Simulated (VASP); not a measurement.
# CaMn2Bi2: structure and properties in VASP, part 3 of 3

What structure and properties does rev-vdW-DF2 give CaMn2Bi2, and how near are they to the measured ones? The start is a computed cell from the Materials Project.

VASP 6.6.1, plane waves and PAW; the level of theory is named at each step.

Still holding for the runs below: The magnetic order is the lowest of the few collinear ones that converged above; longer or canted patterns were not tried.

So far. Step 18 (Volume scan with rev-vdW-DF2 (run 6)): The run ends at a pressure of -1.60 GPa, with forces up to 0.10 eV/Å.

### Step 19. Volume scan with rev-vdW-DF2 (run 7)

A prediction first. A parabola through the 6 pressures of evenly scaled cells so far, P = 0.00 -44.4 t +92 t² GPa with t = ln(V/V₁) and V₁ the volume at scale 1, gives -2.27 GPa at t = +0.0583.

INCAR reads:

```
SYSTEM = CaMn2Bi2
PREC = Accurate
ENCUT = 400
EDIFF = 1E-06
NELM = 100
ISMEAR = 1
SIGMA = 0.2
LREAL = .FALSE.
ALGO = Normal
GGA = MK
AGGAC = 0
LUSE_VDW = .TRUE.
PARAM1 = 0.1234
PARAM2 = 0.711357
ZAB_VDW = -1.8867
LASPH = .TRUE.
NBANDS = 43
ISPIN = 2
MAGMOM = 0 3.814 -3.814 0.002 -0.002
LMAXMIX = 4
LORBIT = 11
LWAVE = .FALSE.
LCHARG = .FALSE.
KPAR = 8
ISIF = 2
```

POSCAR reads:

```
CaMn2Bi2
1.0
    4.5829477721      0.0000000000      0.0000000000
   -2.2914738860      3.9689491949      0.0000000000
    0.0000000000      0.0000000000      7.7228433133
Ca Mn Bi
1 2 2
Direct
    0.0000000000      0.0000000000      0.0000000000
    0.6666666700      0.3333333300      0.6070729352
    0.3333333300      0.6666666700      0.3929270648
    0.6666666700      0.3333333300      0.2507759583
    0.3333333300      0.6666666700      0.7492240417
```

KPOINTS reads:

```
Automatic mesh
0
Gamma
7 7 4
0 0 0
```

The projector-augmented-wave data sets are Ca_sv, Mn_pv and Bi_d (PBE family, release 64).

The run is started by

```bash
$ mpirun -np 8 vasp_std
```

It took 75 s on 8 MPI ranks of Intel Xeon 6975P-C (Granite Rapids), shared host; peak memory 5.1 GiB; 9.9 min of CPU time.

The pressure falls from -1.60 to -2.29 GPa. The parabola predicted -2.27 GPa, +0.02 GPa off.

### Step 20. Comparing the runs

Times are for 8 MPI ranks of Intel Xeon 6975P-C (Granite Rapids), shared host. The series side by side:

```tsv
no.	volume scale	energy above the lowest point (meV/atom)	pressure (GPa)	time	memory (GiB)
1	0.94	18.08	3.106	61 s	4.9
2	0.96	8.53	1.966	72 s	5
3	0.98	2.67	0.9353	67 s	5.0
4	1	0	0.004871	66 s	5.1
5	1.02	0.32	-0.8364	76 s	5.1
6	1.04	3.36	-1.601	76 s	5.1
7	1.06	8.74	-2.294	75 s	5.1
```

### Step 21. Fit for rev-vdW-DF2

This step: Birch-Murnaghan fit, rev-vdW-DF2; plane waves and PAW (VASP 6.6.1).

No new run; the numbers come from the runs before.

This step gave:

* pressure derivative of the bulk modulus: 4.088
* r.m.s. error of the fit: 1.81e-5 eV/atom
* minimum inside the sampled range: yes
* bulk modulus: 43.27 GPa
* equilibrium volume of the fit: 26.71 Å³/atom

The energy above the fitted minimum by volume:

```tsv
volume (Å³/atom)	energy above the fitted minimum (eV/atom)
24.91	0.0183
25.44	0.00873
25.97	0.00287
26.50	2.0e-4
27.03	5.1e-4
27.56	0.00356
28.09	0.00893
```

The fitted volume lies +0.76 % from the relaxed one. At a finite cutoff and mesh the minimum of the energy and the zero of the stress don't quite coincide, and the relaxation stops at a threshold. The atoms bear forces along the scan, since they were held; freeing them would lower the modulus.

### Step 22. Zone-centre phonons (rev-vdW-DF2)

This step: rev-vdW-DF2, spin-polarised from an antiferromagnetic start; plane waves and PAW (Ca_sv, Mn_pv, Bi_d) (VASP 6.6.1).

Zone-centre modes test whether the atoms sit at a minimum within this cell. IBRION = 6 takes the force constants from differences of forces between displaced cells, so the forces must be tight.

Edit INCAR of step 19 so:

```diff
@@ -3,3 +3,3 @@
 ENCUT = 400
-EDIFF = 1E-06
+EDIFF = 1E-08
 NELM = 100
@@ -24,2 +24,6 @@
 KPAR = 8
+IBRION = 6
+NFREE = 2
+POTIM = 0.015
 ISIF = 2
+NSW = 1
```

Edit POSCAR of step 19 so:

```diff
@@ -2,5 +2,5 @@
 1.0
-    4.5829477721      0.0000000000      0.0000000000
-   -2.2914738860      3.9689491949      0.0000000000
-    0.0000000000      0.0000000000      7.7228433133
+    4.4947922106      0.0000000000      0.0000000000
+   -2.2473961053      3.8926042392      0.0000000000
+    0.0000000000      0.0000000000      7.5742901065
 Ca Mn Bi
```

KPOINTS reads:

```
Automatic mesh
0
Gamma
8 8 4
0 0 0
```

The run is started by

```bash
$ mpirun -np 8 vasp_std
```

Wall time 20 min (8 MPI ranks); peak memory 11 GiB.

The last energy, forces, stress and levels in OUTCAR belong to the last displaced cell, not to the cell of POSCAR.

Numbers from this step:

```yaml
irreducible_k_points: 35
pressure_of_the_cell: 0.01751 GPa
largest_force_of_the_cell: 0.009118 eV/Å
```

Transverse limit, no LO-TO splitting. The modes at Γ (shares of kinetic energy by element, %):

```tsv
mode	frequency (cm⁻¹)	symmetry	Ca %	Mn %	Bi %
1	-1.0	acoustic	7	20	73
2	-1.0	acoustic	7	20	73
3	-0.3	acoustic	7	19	73
4	43.7	Eg	0	25	75
5	43.7	Eg	0	25	75
6	93.4	A1g	0	10	90
7	137.5	Eu	64	36	0
8	137.5	Eu	64	36	0
9	147.4	Eg	0	75	25
10	147.4	Eg	0	75	25
11	158.9	A2u	93	0	7
12	164.5	Eu	30	44	26
13	164.5	Eu	30	44	26
14	178.1	A1g	0	90	10
15	203.8	A2u	0	80	19
```

Displacements in mode 5 (43.7 cm⁻¹), the largest set to 1:
```
Ca1  0.00  0.00  0.00
Mn2  0.00  1.00  0.00
Mn3  0.00 -1.00  0.00
Bi4  0.00 -0.88  0.00
Bi5  0.00  0.88  0.00
```

Displacements in mode 15 (203.8 cm⁻¹), the largest set to 1:
```
Ca1  0.00  0.00  0.11
Mn2  0.00  0.00 -1.00
Mn3  0.00  0.00 -1.00
Bi4  0.00  0.00  0.25
Bi5  0.00  0.00  0.25
```

The three acoustic modes lie within 1.0 cm⁻¹ of zero, and all others are real. By the characters of their eigenvectors the optical modes sort into (cm⁻¹) Raman active: Eg 44, A1g 93, Eg 147, A1g 178; infrared active: Eu 137, A2u 159, Eu 164, A2u 204. With a centre of inversion no mode is active in both.

### Step 23. Results

```json
{
  "relaxed volume": "26.50 Å³/atom",
  "relaxed conventional cell a, b, c": "4.495, 4.495, 7.574 Å; angles 90.0, 90.0, 120.0°",
  "space group after relaxing, within 0.02 Å": "P-3m1 (No. 164)",
  "moment of the cell (10×10×5 mesh)": "0 μB",
  "largest site moment (10×10×5 mesh)": "3.81 μB on Mn2",
  "band gap": "0.0245 eV, indirect (least direct gap of that run 0.515 eV)",
  "gap among the points of the DOS mesh alone, an upper bound": "0.0295 eV",
  "bulk modulus from the fit": "43.3 GPa",
  "volume from the fit": "26.7 Å³/atom",
  "highest zone-centre mode": "204 cm⁻¹"
}
```

With rev-vdW-DF2, CaMn2Bi2 relaxes to 26.50 Å³/atom in space group P-3m1, has an indirect gap of 0.0245 eV, keeps moments of up to 3.81 μB (10×10×5 mesh) and has a bulk modulus of 43.3 GPa at fixed shape and positions, an upper bound. Band structure (rev-vdW-DF2): The path shows an indirect gap of 0.02 eV (valence top at Γ, conduction bottom between Γ and M). The least direct gap is 0.52 eV. Zone-centre phonons (rev-vdW-DF2): The highest mode in this list at Γ, 203.8 cm⁻¹, is mostly motion of Mn (80 % of the kinetic energy). Spin-orbit coupling is left out, and with elements this heavy it would split and shift bands near the edges, and it can change the kind of a small gap. Only a few collinear orders were tried, on the cell as listed. Modes at Γ alone can't show that the crystal is stable at other wave vectors, and the LO-TO splitting is not included. No search among competing phases was made, and a listed structure need not be the one stable at ambient conditions. All values are for a static lattice at zero temperature.

Comparison with the measured values:

| quantity | measured | rev-vdW-DF2 |
| --- | --- | --- |
| lattice constant a (Å) | 4.629 | 4.495 (-2.9 %) |
| lattice constant c (Å) | 7.628 | 7.574 (-0.7 %) |
| moment of Mn (spin part, within the PAW sphere) (μB) | 3.85 | 3.81 (-0.9 %) |

Measured values from arxiv:1907.07203 (2019) and arxiv:1606.03969 (2016).

How well it matches: The lattice constant a is off by -2.9 %. The lattice constant c is off by -0.7 %. The moment of Mn is off by -0.9 %. For lattice constants the calculation has a static lattice, without zero-point motion or thermal expansion (measured at up to 296 K).

[Lines on the potential files, build, host, timing and source positions are cut from VASP's logs without a mark.]

[Logs are printed without paths, hosts, clocks, repeated set-up lines and the standing remarks that a program may print on its own settings, such as how far it seeks lower states.]

[Hosts, paths, dates, database ids (printed as entryN), source tags and the programs' standing remarks are cut or masked in the printed files.]

[A measured line is paired with the nearest computed mode of its activity, which favours agreement.]

[In band tables of VASP the shares of atoms and orbitals are scaled to a sum of 1 inside the atoms' spheres.]
